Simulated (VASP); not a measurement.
# SbAs (R-3m) in VASP: a series of runs

Runs on SbAs. Level: PBEsol. Tasks: single point.

Program: VASP 6.6.1. These are calculated values, not measurements. Logs are shortened: lines on timing, memory, paths and dates and some standing lists are left out, and cuts for length are marked.

## (1) The cell of the first run

Symmetry: R-3m, No. 166, trigonal system. Conventional cell: a = 4.126 Å, b = 4.126 Å, c = 10.295 Å, α = 90.00°, β = 90.00°, γ = 120.00°. Sb (site symmetry -3m) has 6 As at 2.94 Å within 3.9 Å. Within 3.9 Å of As (site symmetry -3m) lie 6 Sb at 2.94 Å.

## (2) Single point, PBEsol (strain +0.025 along x and y, -0.050 along z)

Input file INCAR:

```
SYSTEM = SbAs
ALGO = Normal ; EDIFF = 1E-7
ENCUT = 520 ; GGA = PS
ISIF = 2 ; ISMEAR = 0
LASPH = .TRUE. ; LCHARG = .FALSE.
LREAL = .FALSE. ; LWAVE = .FALSE.
NBANDS = 12 ; NELM = 100
PREC = Accurate ; SIGMA = 0.15
```

Input file KPOINTS:

```
k-points
0
G
  12 12 12
  0 0 0
```

Input file POSCAR:

```
SbAs
1.0
    2.0630675820      1.1911126238      3.4317135000
   -2.0630675820      1.1911126238      3.4317135000
    0.0000000000     -2.3822252477      3.4317135000
Sb As
1 1
Direct
    0.5000000000      0.5000000000      0.5000000000
    0.0000000000      0.0000000000      0.0000000000
```

Potentials or basis: VASP PAW PBE potentials, release 64 (Sb, As).

The run is started by

```sh
cat potpaw_PBE.64/Sb/POTCAR potpaw_PBE.64/As/POTCAR > POTCAR
mpirun -np 1 vasp_std > vasp.out
```

OUTCAR:

```text
SYSTEM = SbAs
   EDIFF = 1E-7
   ENCUT = 520
   GGA = PS
   ISIF = 2
   ISMEAR = 0
   LASPH = .TRUE.
   LREAL = .FALSE.
   NELM = 100
   PREC = Accurate

 ion  position               nearest neighbor table
   1  0.500  0.500  0.500-   2 2.94   2 2.94   2 2.94   2 2.94   2 2.94   2 2.94
   2  0.000  0.000  0.000-   1 2.94   1 2.94   1 2.94   1 2.94   1 2.94   1 2.94

  LATTYP: Found a trigonal (rhomboedric) cell.
 ALAT       =     4.1775177650
 COS(alpha) =     0.5122241499

  Lattice vectors:

 A1 = (   2.0630675820,   1.1911126238,   3.4317135000)
 A2 = (  -2.0630675820,   1.1911126238,   3.4317135000)
 A3 = (   0.0000000000,  -2.3822252477,   3.4317135000)

Analysis of symmetry for initial positions (statically):
=====================================================================
 Subroutine PRICEL returns:
 Original cell was already a primitive cell.

 Routine SETGRP: Setting up the symmetry group for a
 trigonal (rhombohedral) supercell.

 Subroutine GETGRP returns: Found 12 space group operations
 (whereof 12 operations were pure point group operations)
 out of a pool of 12 trial point group operations.

The static configuration has the point symmetry D_3d.

Analysis of symmetry for dynamics (positions and initial velocities):
=====================================================================
 Subroutine PRICEL returns:
 Original cell was already a primitive cell.

 Routine SETGRP: Setting up the symmetry group for a
 trigonal (rhombohedral) supercell.

 Subroutine GETGRP returns: Found 12 space group operations
 (whereof 12 operations were pure point group operations)
 out of a pool of 12 trial point group operations.

The dynamic configuration has the point symmetry D_3d.

 Subroutine INISYM returns: Found 12 space group operations
 (whereof 12 operations are pure point group operations),
 and found     1 'primitive' translations

----------------------------------------------------------------------------------------

                                     Primitive cell

  volume of cell :      50.5974

  direct lattice vectors                    reciprocal lattice vectors
     2.063067582  1.191112624  3.431713500     0.242357548  0.139925195  0.097133206
    -2.063067582  1.191112624  3.431713500    -0.242357548  0.139925195  0.097133206
     0.000000000 -2.382225248  3.431713500     0.000000000 -0.279850391  0.097133206

  length of vectors
     4.177517765  4.177517765  4.177517765     0.296228123  0.296228123  0.296228123

  position of ions in fractional coordinates (direct lattice)
     0.500000000  0.500000000  0.500000000
     0.000000000  0.000000000  0.000000000

  ion indices of the primitive-cell ions
   primitive index   ion index
                 1           1
                 2           2

----------------------------------------------------------------------------------------

 KPOINTS: k-points

Automatic generation of k-mesh.
 Grid dimensions read from file:
 generate k-points for:   12   12   12

 Generating k-lattice:

  Cartesian coordinates                     Fractional coordinates (reciprocal lattice)
     0.020196462  0.011660433  0.008094434     0.083333333  0.000000000  0.000000000
    -0.020196462  0.011660433  0.008094434     0.000000000  0.083333333  0.000000000
     0.000000000 -0.023320866  0.008094434    -0.000000000 -0.000000000  0.083333333

  Length of vectors
     0.024685677  0.024685677  0.024685677

  Shift w.r.t. Gamma in fractional coordinates (k-lattice)
     0.000000000  0.000000000  0.000000000

 Subroutine IBZKPT returns following result:
 ===========================================

 Found    189 irreducible k-points:

 Following reciprocal coordinates:
            Coordinates               Weight
  0.000000  0.000000  0.000000      1.000000
  0.083333  0.000000  0.000000      6.000000
  0.166667  0.000000  0.000000      6.000000
  0.250000 -0.000000 -0.000000      6.000000
  0.333333 -0.000000 -0.000000      6.000000
  0.416667 -0.000000 -0.000000      6.000000
[... 16 lines left out ...]
  0.500000  0.166667 -0.000000     12.000000
 -0.416667  0.166667  0.000000     12.000000
 [... further k-points ...]
   k-points           NKPTS =    189   k-points in BZ     NKDIM =    189   number of bands    NBANDS=     12
   number of dos      NEDOS =    301   number of ions     NIONS =      2
   total plane-waves  NPLWV =  32768
   dimension x,y,z NGX =    32 NGY =   32 NGZ =   32
   dimension x,y,z NGXF=    64 NGYF=   64 NGZF=   64
   ions per type =               1   1
   NGX,Y,Z   is equivalent  to a cutoff of  12.73, 12.73, 12.73 a.u.
   NGXF,Y,Z  is equivalent  to a cutoff of  25.47, 25.47, 25.47 a.u.
 SYSTEM =  SbAs
   PREC   = accura    normal or accurate (medium, high low for compatibility)
   ISTART =      0    job   : 0-new  1-cont  2-samecut
   ICHARG =      2    charge: 1-file 2-atom 10-const
   ISPIN  =      1    spin polarized calculation?
   LNONCOLLINEAR =      F non collinear calculations
   LSORBIT =      F    spin-orbit coupling
   LASPH  =      T    aspherical Exc in radial PAW
   ENCUT  =  520.0 eV  38.22 Ry    6.18 a.u.   7.77  7.77  7.77*2*pi/ulx,y,z
   NELM   =    100;   NELMIN=  2; NELMDL= -5     # of ELM steps
   EDIFF  = 0.1E-06   stopping-criterion for ELM
   LREAL  =      F    real-space projection
   EDIFFG = 0.1E-05   stopping-criterion for IOM
   NSW    =      0    number of steps for IOM
   IBRION =     -1    ionic relax: 0-MD 1-quasi-New 2-CG
   NFREE  =      0    steps in history (QN), initial steepest desc. (CG)
   ISIF   =      2    stress and relaxation
   ISYM   =      2    0-nonsym 1-usesym 2-fastsym
   POTIM  = 0.5000    time-step for ionic-motion
   TEBEG  =    0.0;   TEEND  =   0.0 temperature during run
   PSTRESS=    0.0 pullay stress
   NELECT =      10.0000    total number of electrons
   NUPDOWN=      -1.0000    fix difference up-down
   EMIN   =  10.00;   EMAX   =-10.00  energy-range for DOS
   EFERMI =   0.00;   METHOD = LEGACY
   ISMEAR =     0;   SIGMA  =   0.15  broadening in eV -4-tet -1-fermi 0-gaus
   EFERMI_NEDOS =   21; number of points for ismear=-14 and -15
   IALGO  =     38    algorithm
   IMIX   =      4    mixing-type and parameters
     AMIX     =   0.40;   BMIX     =  1.00
     AMIX_MAG =   1.60;   BMIX_MAG =  1.00
  volume/ion in A,a.u.               =      25.30       170.72
  Fermi-wavevector in a.u.,A,eV,Ry     =   0.953598  1.802039 12.372445  0.909349
  Thomas-Fermi vector in A             =   2.082268
   LORBIT       =      0    0 simple, 1 ext, 2 COOP (PROOUT), +10 PAW based schemes
   GGA     = PS    functional components
   LHFCALC =     F    Hartree Fock is set to
   AEXX    =    0.0000 exact exchange contribution
   IVDW    =     0    specifies the selected vdW correction
   LEPSILON=     F    determine dielectric tensor
   LRPA    =     F    only Hartree local field effects (RPA)
 non-spin polarized calculation
 Gauss-broadening in eV      SIGMA  =   0.15
  energy-cutoff  :      520.00
  volume of cell :       50.60
 maximum number of plane-waves:      1383
   NGX = 15   NGY = 15   NGZ = 15

 number of electron      10.0000000 magnetization

 number of electron       9.9999999 magnetization

 Free energy of the ion-electron system (eV)
  ---------------------------------------------------
  ext. energy  EPLUGINS =         0.00000000
  ---------------------------------------------------
  free energy    TOTEN  =        -9.58860298 eV

  energy without entropy =       -9.57808810  energy(sigma->0) =       -9.58334554

 E-fermi :   6.3103     XC(G=0): -10.0072

 val. band max:        6.3050691497   @ k =  -0.2500   0.5000   0.2500
 cond. band min:       6.3132714193   @ k =  -0.4167   0.5000   0.4167
 fundamental gap:      0.0082022696
 Fermi energy:         6.3102583373

 k-point     1 :       0.0000    0.0000    0.0000
  band No.  band energies     occupation
      1      -7.1248      2.00000
      2       1.2224      2.00000
      3       4.4341      2.00000
      4       4.6566      2.00000
      5       4.6566      2.00000
      6       9.8944      0.00000
      7       9.8944      0.00000
      8       9.9807      0.00000
      9      11.4659      0.00000
     10      11.7194      0.00000
     11      11.7194      0.00000
     12      13.9398      0.00000

 k-point     2 :       0.0833    0.0000    0.0000
  band No.  band energies     occupation
      1      -7.0437      2.00000
      2       0.8653      2.00000
      3       4.4662      2.00000
      4       4.6665      2.00000
      5       4.8358      2.00000
      6       9.5077      0.00000
      7       9.5400      0.00000
      8       9.6125      0.00000
      9      11.5712      0.00000
     10      11.6834      0.00000
     11      11.8900      0.00000
     12      14.4591      0.00000

 k-point     3 :       0.1667    0.0000    0.0000
  band No.  band energies     occupation
      1      -6.8019      2.00000
      2       0.0184      2.00000
      3       4.5271      2.00000
      4       4.7057      2.00000
      5       5.2036      2.00000
      6       8.6976      0.00000
      7       8.7132      0.00000
      8       8.9146      0.00000
      9      11.6295      0.00000
     10      12.1354      0.00000
     11      12.3785      0.00000
     12      15.6676      0.00000

 k-point     4 :       0.2500   -0.0000   -0.0000
  band No.  band energies     occupation
      1      -6.4043      2.00000
      2      -1.0220      2.00000
      3       4.6395      2.00000
      4       4.7973      2.00000
      5       5.5214      2.00000
      6       7.8202      0.00000
      7       7.8313      0.00000
      8       8.1813      0.00000
      9      12.0673      0.00000
     10      12.9013      0.00000
     11      13.1538      0.00000
     12      17.1941      0.00000

 k-point     5 :       0.3333   -0.0000   -0.0000
  band No.  band energies     occupation
      1      -5.8635      2.00000
      2      -2.0921      2.00000
      3       4.8298      2.00000
      4       4.9641      2.00000
      5       5.7503      2.00000
      6       7.0100      0.00000
      7       7.0468      0.00000
      8       7.5388      0.00000
      9      12.9231      0.00000
     10      13.9232      0.00000
     11      14.1837      0.00000
     12      18.2058      0.00000
[... 228 lines left out ...]
      1      -5.9859      2.00000
      2      -1.3956      2.00000
      3       3.5622      2.00000
      4       3.8255      2.00000
      5       4.4748      2.00000
      6       8.2131      0.00000
      7       9.4018      0.00000
      8       9.6298      0.00000
      9      10.6050      0.00000
     10      14.6675      0.00000
     11      15.0060      0.00000
     12      16.4028      0.00000

 k-point    22 :       0.4167    0.1667   -0.0000
  band No.  band energies     occupation
      1      -5.4301      2.00000
      2      -2.3094      2.00000
      3       3.5483      2.00000
      4       3.6570      2.00000
      5       4.1860      2.00000
      6       8.4715      0.00000
      7       8.6988      0.00000
      8       9.3093      0.00000
      9      11.3997      0.00000
     10      15.6298      0.00000
     11      16.1798      0.00000
     12      17.0626      0.00000

 k-point    23 :       0.5000    0.1667   -0.0000
  band No.  band energies     occupation
      1      -4.8286      2.00000
      2      -3.1382      2.00000
      3       3.0726      2.00000
      4       3.8978      2.00000
      5       4.4076      2.00000
      6       7.9665      0.00000
      7       8.2678      0.00000
      8       9.4785      0.00000
      9      12.5567      0.00000
     10      15.5645      0.00000
     11      16.5555      0.00000
     12      16.9573      0.00000

 k-point    24 :      -0.4167    0.1667    0.0000
  band No.  band energies     occupation
      1      -4.6549      2.00000
      2      -3.3667      2.00000
      3       2.7493      2.00000
      4       4.3027      2.00000
      5       4.7985      2.00000
      6       7.3490      0.00000
      7       7.8474      0.00000
      8       9.8643      0.00000
      9      13.8175      0.00000
     10      14.3467      0.00000
     11      15.1425      0.00000
     12      18.0199      0.00000

 [... further k-points ...]

------------------------ aborting loop because EDIFF is reached ----------------------------------------

  FORCE on cell =-STRESS in cart. coord.  units (eV):
  Direction    XX          YY          ZZ          XY          YZ          ZX
  --------------------------------------------------------------------------------------
  -------------------------------------------------------------------------------------
  Total       -1.0752685     -1.0752685     -1.2876959      0.0000000      0.0000000      0.0000000
  in kB      -34.0485741    -34.0485741    -40.7751290      0.0000000      0.0000000      0.0000000
  external PRESSURE =     -36.2907591 kB  Pullay stress =       0.0000000 kB

 VOLUME and BASIS-vectors are now :
 -----------------------------------------------------------------------------
  energy-cutoff  :      520.00
  volume of cell :       50.60
      direct lattice vectors                 reciprocal lattice vectors
     2.063067582  1.191112624  3.431713500     0.242357548  0.139925195  0.097133206
    -2.063067582  1.191112624  3.431713500    -0.242357548  0.139925195  0.097133206
     0.000000000 -2.382225248  3.431713500     0.000000000 -0.279850391  0.097133206

 POSITION                                       TOTAL-FORCE (eV/Angst)
 -----------------------------------------------------------------------------------
      0.00000     -0.00000      5.14757         0.000000      0.000000      0.000000
      0.00000      0.00000      0.00000        -0.000000     -0.000000     -0.000000
 -----------------------------------------------------------------------------------
    total drift:                               -0.000000     -0.000000     -0.000000

  FREE ENERGIE OF THE ION-ELECTRON SYSTEM (eV)
  ---------------------------------------------------
  free  energy   TOTEN  =        -9.5886029767 eV

  energy  without entropy=       -9.5780881037  energy(sigma->0) =       -9.58334554
```

Run time: 1.8 min. Hardware: 1 thread of Intel Xeon 8259CL, shared host; peak memory 0.27 GiB.

Results:

```yaml
Free_energy: -9.5886 eV
Pressure: -3.6 GPa
Band_gap_on_the_k_mesh: zero (bands 5 and 6 overlap by 0.38 eV)
```

Caveat: the cell differs from its parent crystal (strain +0.025 along x and y, -0.050 along z); the cell stands under tension; the PAW data sets were made with another functional, which shifts forces and pressure a little; spin-orbit coupling is left out, which moves the levels of the heavy elements.

## (3) Single point, PBEsol (strain +0.025 along x and y, -0.025 along z)

Input file INCAR:

```
PREC = Accurate
ENCUT = 520
EDIFF = 1E-7
ISMEAR = 0
SIGMA = 0.15
LREAL = False
LASPH = True
NELM = 100
ALGO = Normal
ISIF = 2
LWAVE = False
LCHARG = True
GGA = PS
LELF = True
LVHAR = True
NBANDS = 12
```

Input file KPOINTS:

```
Automatic mesh
0
Gamma
  12 12 12
```

Input file POSCAR:

```
SbAs
1.0
    2.0630675820      1.1911126238      3.5220217500
   -2.0630675820      1.1911126238      3.5220217500
    0.0000000000     -2.3822252477      3.5220217500
Sb As
1 1
Direct
    0.5000000000      0.5000000000      0.5000000000
    0.0000000000      0.0000000000      0.0000000000
```

Potentials or basis: VASP PAW PBE potentials, release 64 (Sb, As).

The run is started by

```sh
cat potpaw_PBE.64/Sb/POTCAR potpaw_PBE.64/As/POTCAR > POTCAR
mpirun -np 1 vasp_std > vasp.out
```

Run time: 1.7 min. Hardware: 1 thread of Intel Xeon 8259CL, shared host; peak memory 0.27 GiB.

The run converged. Its results:

| Item | Value |
| --- | --- |
| Free energy | -9.5456 eV |
| Pressure | -5.1 GPa |
| Band gap on the k mesh | zero (bands 5 and 6 overlap by 0.55 eV) |

Stress tensor (GPa, compression positive):
```
-4.56  0.00  0.00
 0.00 -4.56  0.00
 0.00  0.00 -6.24
```

Levels at points of the mesh, in eV from the Fermi level:
```csv
k point,band 3,band 4,band 5,band 6,band 7,band 8
"(0.00, 0.00, 0.00)",-2.01,-1.48,-1.48,3.48,3.48,3.69
"(0.50, 0.00, 0.00)",-1.04,-0.83,-0.54,-0.16,-0.16,0.44
"(0.50, 0.50, 0.00)",-5.83,-3.81,-3.46,2.46,5.30,5.43
"(0.50, 0.50, 0.50)",-0.69,-0.69,0.03,0.04,0.04,0.81
```

Caveat: the cell differs from its parent crystal (strain +0.025 along x and y, -0.025 along z); the cell stands under tension; the PAW data sets were made with another functional, which shifts forces and pressure a little; spin-orbit coupling is left out, which moves the levels of the heavy elements.

(Continued in part 2 of 2.)
